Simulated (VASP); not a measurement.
# GdTlS2 (R-3m) in VASP: single point with LDA

Aim: the single point of GdTlS2 with LDA.

Everything below comes from runs of VASP 6.6.1. Logs are shortened: lines on timing, memory, paths and dates and some standing lists are left out, and cuts for length are marked.

## 1. The cell of the first run

Symmetry: R-3m, No. 166, trigonal system. Conventional cell: a = 4.067 Å, b = 4.067 Å, c = 22.461 Å, α = 90.00°, β = 90.00°, γ = 120.00°. Within 3.7 Å of Gd (site symmetry -3m) lie 6 S at 2.79 Å. Within 4.5 Å of Tl (site symmetry -3m) lie 6 S at 3.25 Å and 6 Tl at 4.07 Å and 6 Gd at 4.42 Å. Within 3.9 Å of S (site symmetry 3m) lie 3 Gd at 2.79 Å and 3 Tl at 3.25 Å and 3 S at 3.81 Å.

## 2. Single point, LDA, collinear spin, ferromagnetic start

The input, INCAR:

```
PREC     = Accurate       # precision mode
ENCUT    = 520            # plane-wave cutoff, eV
EDIFF    = 1E-6           # SCF threshold, eV
ISMEAR   = -1             # smearing method
SIGMA    = 0.02           # smearing width, eV
LREAL    = F              # projectors in reciprocal space
LASPH    = T              # aspherical terms in the spheres
NELM     = 150            # most SCF steps
ALGO     = Normal         # electronic algorithm
ISIF     = 2              # what is computed and relaxed
LWAVE    = F              # write WAVECAR
LCHARG   = T              # write CHGCAR
ISPIN    = 2              # spin polarisation
MAGMOM   = 6.9 0 0 0      # initial moments
LORBIT   = 11             # projections on sites
LMAXMIX  = 6              # l up to which the mixer works
GGA      = CA             # functional
LELF     = T              # ELF
LVHAR    = T            
NBANDS   = 34             # bands
```

The input, KPOINTS:

```
Automatic mesh
0
Gamma
  6 6 6
```

The input, POSCAR:

```
GdTlS2
1.0
    2.0336522388      1.1741296675      7.4869391029
   -2.0336522388      1.1741296675      7.4869391029
    0.0000000000     -2.3482593350      7.4869391029
Gd Tl S
1 1 2
Direct
    0.0000000000      0.0000000000      0.0000000000
    0.5000000000      0.5000000000      0.5000000000
    0.2666503400      0.2666503400      0.2666503400
    0.7333496600      0.7333496600      0.7333496600
```

Potentials or basis: VASP PAW PBE potentials, release 64 (Gd, Tl_d, S).

The run is started by

```sh
cat potpaw_PBE.64/Gd/POTCAR potpaw_PBE.64/Tl_d/POTCAR potpaw_PBE.64/S/POTCAR > POTCAR
mpirun -np 1 vasp_std > vasp.out
```

OUTCAR:

```text
PREC = Accurate
   ENCUT = 520
   EDIFF = 1E-6
   ISMEAR = -1
   LREAL = F
   LASPH = T
   NELM = 150
   ISIF = 2
   ISPIN = 2
   LORBIT = 11
   GGA = CA

 ion  position               nearest neighbor table
   1  0.000  0.000  0.000-   4 2.79   3 2.79   4 2.79   4 2.79   3 2.79   3 2.79
   2  0.500  0.500  0.500-   3 3.25   4 3.25   3 3.25   3 3.25   4 3.25   4 3.25
   3  0.267  0.267  0.267-   1 2.79   1 2.79   1 2.79   2 3.25   2 3.25   2 3.25
   4  0.733  0.733  0.733-   1 2.79   1 2.79   1 2.79   2 3.25   2 3.25   2 3.25

  LATTYP: Found a trigonal (rhomboedric) cell.
 ALAT       =     7.8465647920
 COS(alpha) =     0.8656541537

  Lattice vectors:

 A1 = (   2.0336522388,   1.1741296675,   7.4869391029)
 A2 = (  -2.0336522388,   1.1741296675,   7.4869391029)
 A3 = (   0.0000000000,  -2.3482593350,   7.4869391029)

Analysis of symmetry for initial positions (statically):
=====================================================================
 Subroutine PRICEL returns:
 Original cell was already a primitive cell.

 Routine SETGRP: Setting up the symmetry group for a
 trigonal (rhombohedral) supercell.

 Subroutine GETGRP returns: Found 12 space group operations
 (whereof 12 operations were pure point group operations)
 out of a pool of 12 trial point group operations.

The static configuration has the point symmetry D_3d.

Analysis of symmetry for dynamics (positions and initial velocities):
=====================================================================
 Subroutine PRICEL returns:
 Original cell was already a primitive cell.

 Routine SETGRP: Setting up the symmetry group for a
 trigonal (rhombohedral) supercell.

 Subroutine GETGRP returns: Found 12 space group operations
 (whereof 12 operations were pure point group operations)
 out of a pool of 12 trial point group operations.

The dynamic configuration has the point symmetry D_3d.

Analysis of structural, dynamic, and magnetic symmetry:
=====================================================================
 Subroutine PRICEL returns:
 Original cell was already a primitive cell.

 Routine SETGRP: Setting up the symmetry group for a
 trigonal (rhombohedral) supercell.

 Subroutine GETGRP returns: Found 12 space group operations
 (whereof 12 operations were pure point group operations)
 out of a pool of 12 trial point group operations.

The overall configuration has the point symmetry D_3d.

 Subroutine INISYM returns: Found 12 space group operations
 (whereof 12 operations are pure point group operations),
 and found     1 'primitive' translations

----------------------------------------------------------------------------------------

                                     Primitive cell

  volume of cell :     107.2626

  direct lattice vectors                    reciprocal lattice vectors
     2.033652239  1.174129667  7.486939103     0.245863078  0.141949115  0.044521977
    -2.033652239  1.174129667  7.486939103    -0.245863078  0.141949115  0.044521977
     0.000000000 -2.348259335  7.486939103     0.000000000 -0.283898229  0.044521977

  length of vectors
     7.846564792  7.846564792  7.846564792     0.287368076  0.287368076  0.287368076

  position of ions in fractional coordinates (direct lattice)
     0.000000000  0.000000000  0.000000000
     0.500000000  0.500000000  0.500000000
     0.266650340  0.266650340  0.266650340
     0.733349660  0.733349660  0.733349660

  ion indices of the primitive-cell ions
   primitive index   ion index
                 1           1
                 2           2
                 3           3
                 4           4

----------------------------------------------------------------------------------------

 KPOINTS: Automatic mesh

Automatic generation of k-mesh.
 Grid dimensions read from file:
 generate k-points for:    6    6    6

 Generating k-lattice:

  Cartesian coordinates                     Fractional coordinates (reciprocal lattice)
     0.040977180  0.023658186  0.007420330     0.166666667  0.000000000  0.000000000
    -0.040977180  0.023658186  0.007420330     0.000000000  0.166666667  0.000000000
     0.000000000 -0.047316372  0.007420330     0.000000000  0.000000000  0.166666667

  Length of vectors
     0.047894679  0.047894679  0.047894679

  Shift w.r.t. Gamma in fractional coordinates (k-lattice)
     0.000000000  0.000000000  0.000000000

 Subroutine IBZKPT returns following result:
 ===========================================

 Found     32 irreducible k-points:

 Following reciprocal coordinates:
            Coordinates               Weight
  0.000000  0.000000  0.000000      1.000000
  0.166667  0.000000 -0.000000      6.000000
  0.333333  0.000000 -0.000000      6.000000
  0.500000  0.000000 -0.000000      3.000000
  0.166667  0.166667 -0.000000      6.000000
  0.333333  0.166667 -0.000000     12.000000
[... 16 lines left out ...]
  0.500000  0.500000  0.166667      6.000000
 -0.333333  0.500000  0.166667     12.000000
 [... further k-points ...]
   k-points           NKPTS =     32   k-points in BZ     NKDIM =     32   number of bands    NBANDS=     34
   number of dos      NEDOS =    301   number of ions     NIONS =      4
   total plane-waves  NPLWV = 216000
   dimension x,y,z NGX =    60 NGY =   60 NGZ =   60
   dimension x,y,z NGXF=   120 NGYF=  120 NGZF=  120
   ions per type =               1   1   2
   NGX,Y,Z   is equivalent  to a cutoff of  12.71, 12.71, 12.71 a.u.
   NGXF,Y,Z  is equivalent  to a cutoff of  25.42, 25.42, 25.42 a.u.
 SYSTEM =  unknown system
   PREC   = accura    normal or accurate (medium, high low for compatibility)
   ISTART =      0    job   : 0-new  1-cont  2-samecut
   ICHARG =      2    charge: 1-file 2-atom 10-const
   ISPIN  =      2    spin polarized calculation?
   LNONCOLLINEAR =      F non collinear calculations
   LSORBIT =      F    spin-orbit coupling
   LASPH  =      T    aspherical Exc in radial PAW
   ENCUT  =  520.0 eV  38.22 Ry    6.18 a.u.  14.59 14.59 14.59*2*pi/ulx,y,z
   NELM   =    150;   NELMIN=  2; NELMDL= -5     # of ELM steps
   EDIFF  = 0.1E-05   stopping-criterion for ELM
   LREAL  =      F    real-space projection
   EDIFFG = 0.1E-04   stopping-criterion for IOM
   NSW    =      0    number of steps for IOM
   IBRION =     -1    ionic relax: 0-MD 1-quasi-New 2-CG
   NFREE  =      0    steps in history (QN), initial steepest desc. (CG)
   ISIF   =      2    stress and relaxation
   ISYM   =      2    0-nonsym 1-usesym 2-fastsym
   POTIM  = 0.5000    time-step for ionic-motion
   TEBEG  =    0.0;   TEEND  =   0.0 temperature during run
   PSTRESS=    0.0 pullay stress
   NELECT =      43.0000    total number of electrons
   NUPDOWN=      -1.0000    fix difference up-down
   EMIN   =  10.00;   EMAX   =-10.00  energy-range for DOS
   EFERMI =   0.00;   METHOD = LEGACY
   ISMEAR =    -1;   SIGMA  =   0.02  broadening in eV -4-tet -1-fermi 0-gaus
   EFERMI_NEDOS =   21; number of points for ismear=-14 and -15
   IALGO  =     38    algorithm
   IMIX   =      4    mixing-type and parameters
     AMIX     =   0.40;   BMIX     =  1.00
     AMIX_MAG =   1.60;   BMIX_MAG =  1.00
  volume/ion in A,a.u.               =      26.82       180.96
  Fermi-wavevector in a.u.,A,eV,Ry     =   1.207114  2.281114 19.825372  1.457124
  Thomas-Fermi vector in A             =   2.342761
   LORBIT       =     11    0 simple, 1 ext, 2 COOP (PROOUT), +10 PAW based schemes
   GGA     = CA    functional components
   LHFCALC =     F    Hartree Fock is set to
   AEXX    =    0.0000 exact exchange contribution
   IVDW    =     0    specifies the selected vdW correction
   LEPSILON=     F    determine dielectric tensor
   LRPA    =     F    only Hartree local field effects (RPA)
 spin polarized calculation
  energy-cutoff  :      520.00
  volume of cell :      107.26
 maximum number of plane-waves:      2914
 NGX is ok and might be reduce to    60
   NGX = 29   NGY = 29   NGZ = 29

 number of electron      42.9999999 magnetization       6.9987667

 Free energy of the ion-electron system (eV)
  ---------------------------------------------------
  ext. energy  EPLUGINS =         0.00000000
  ---------------------------------------------------
  free energy    TOTEN  =       -29.88498925 eV

  energy without entropy =      -29.88498924  energy(sigma->0) =      -29.88498925

 E-fermi :   3.8524     XC(G=0):  -9.8342

 val. band max:        3.5971859576   @ k =   0.5000   0.5000   0.5000
 cond. band min:       4.1723374198   @ k =   0.5000   0.5000  -0.0000
 fundamental gap:      0.5751514622
 Fermi energy:         3.8523507277

 spin component 1

 k-point     1 :       0.0000    0.0000    0.0000
  band No.  band energies     occupation
      1     -40.7965      1.00000
      2     -18.4595      1.00000
      3     -18.2844      1.00000
      4     -18.2844      1.00000
      5      -8.9163      1.00000
      6      -8.0168      1.00000
[... 853 lines left out ...]
     32       9.8135      0.00000
     33      10.3579      0.00000

 [... further k-points ...]

 spin component 2

 k-point     1 :       0.0000    0.0000    0.0000
  band No.  band energies     occupation
      1     -37.9711      1.00000
      2     -16.4686      1.00000
      3     -16.2255      1.00000
      4     -16.2255      1.00000
      5      -8.8666      1.00000
      6      -7.9116      1.00000
[... 853 lines left out ...]
     32      10.4960      0.00000
     33      10.8908      0.00000

 [... further k-points ...]

 [bands above 33 left out]

------------------------ aborting loop because EDIFF is reached ----------------------------------------

  FORCE on cell =-STRESS in cart. coord.  units (eV):
  Direction    XX          YY          ZZ          XY          YZ          ZX
  --------------------------------------------------------------------------------------
  -------------------------------------------------------------------------------------
  Total       -2.6498620     -2.6498620     -2.9019876      0.0000000     -0.0000000      0.0000000
  in kB      -39.5808879    -39.5808879    -43.3468790      0.0000000     -0.0000000      0.0000000
  external PRESSURE =     -40.8362183 kB  Pullay stress =       0.0000000 kB

 VOLUME and BASIS-vectors are now :
 -----------------------------------------------------------------------------
  energy-cutoff  :      520.00
  volume of cell :      107.26
      direct lattice vectors                 reciprocal lattice vectors
     2.033652239  1.174129667  7.486939103     0.245863078  0.141949115  0.044521977
    -2.033652239  1.174129667  7.486939103    -0.245863078  0.141949115  0.044521977
     0.000000000 -2.348259335  7.486939103     0.000000000 -0.283898229  0.044521977

 POSITION                                       TOTAL-FORCE (eV/Angst)
 -----------------------------------------------------------------------------------
      0.00000      0.00000      0.00000         0.000000     -0.000000     -0.000000
      0.00000      0.00000     11.23041         0.000000      0.000000     -0.000000
      0.00000      0.00000      5.98918         0.000000     -0.000000      0.134610
      0.00000      0.00000     16.47163         0.000000     -0.000000     -0.134610
 -----------------------------------------------------------------------------------
    total drift:                                0.000000      0.000000      0.000000

  FREE ENERGIE OF THE ION-ELECTRON SYSTEM (eV)
  ---------------------------------------------------
  free  energy   TOTEN  =       -29.8849892506 eV

  energy  without entropy=      -29.8849892419  energy(sigma->0) =      -29.88498925

 total charge

# of ion       s       p       d       f       tot
--------------------------------------------------
    1        2.024   5.599   0.463   7.043  15.128
    2        1.284   0.172   9.663   0.000  11.119
    3        1.324   2.374   0.000   0.000   3.698
    4        1.324   2.374   0.000   0.000   3.698
--------------------------------------------------
tot          5.956  10.519  10.125   7.043  33.643

 magnetization (x)

# of ion       s       p       d       f       tot
--------------------------------------------------
    1       -0.002  -0.059   0.049   6.775   6.763
    2       -0.000  -0.000   0.000   0.000   0.000
    3       -0.001   0.003   0.000   0.000   0.002
    4       -0.001   0.003   0.000   0.000   0.002
--------------------------------------------------
tot         -0.005  -0.054   0.049   6.775   6.767
```

It took 19 min on 1 thread of AMD EPYC 9R45 (Zen 5), shared host; peak memory 0.54 GiB.

What came out:

```
Free energy                                           : -29.8850 eV
Pressure                                              : -4.1 GPa
Largest force                                         : 0.135 eV/Å
Band gap on the k mesh                                : 0.58 eV (least direct gap 0.63 eV)
Net moment                                            : 7.00 μB per cell
Site moments                                          : Gd +6.76; Tl +0.00; S +0.00 μB
Valence electrons inside the program's atomic spheres : Gd 15.13; Tl 11.12; S 3.70
```

Forces on the atoms (eV/Å):
```
Gd   0.000  0.000  0.000
Tl   0.000  0.000  0.000
S    0.000  0.000  0.135
S    0.000  0.000 -0.135
```

Caveat: the cell stands under tension; the PAW data sets were made with another functional, which shifts forces and pressure a little; spin-orbit coupling is left out, which moves the levels of the heavy elements; a cell with one magnetic atom can't hold antiferromagnetic order, which such compounds often take; semilocal functionals describe open f shells poorly, which spoils levels, moments and volumes. The state reached can hang on the start; a lower one may exist.
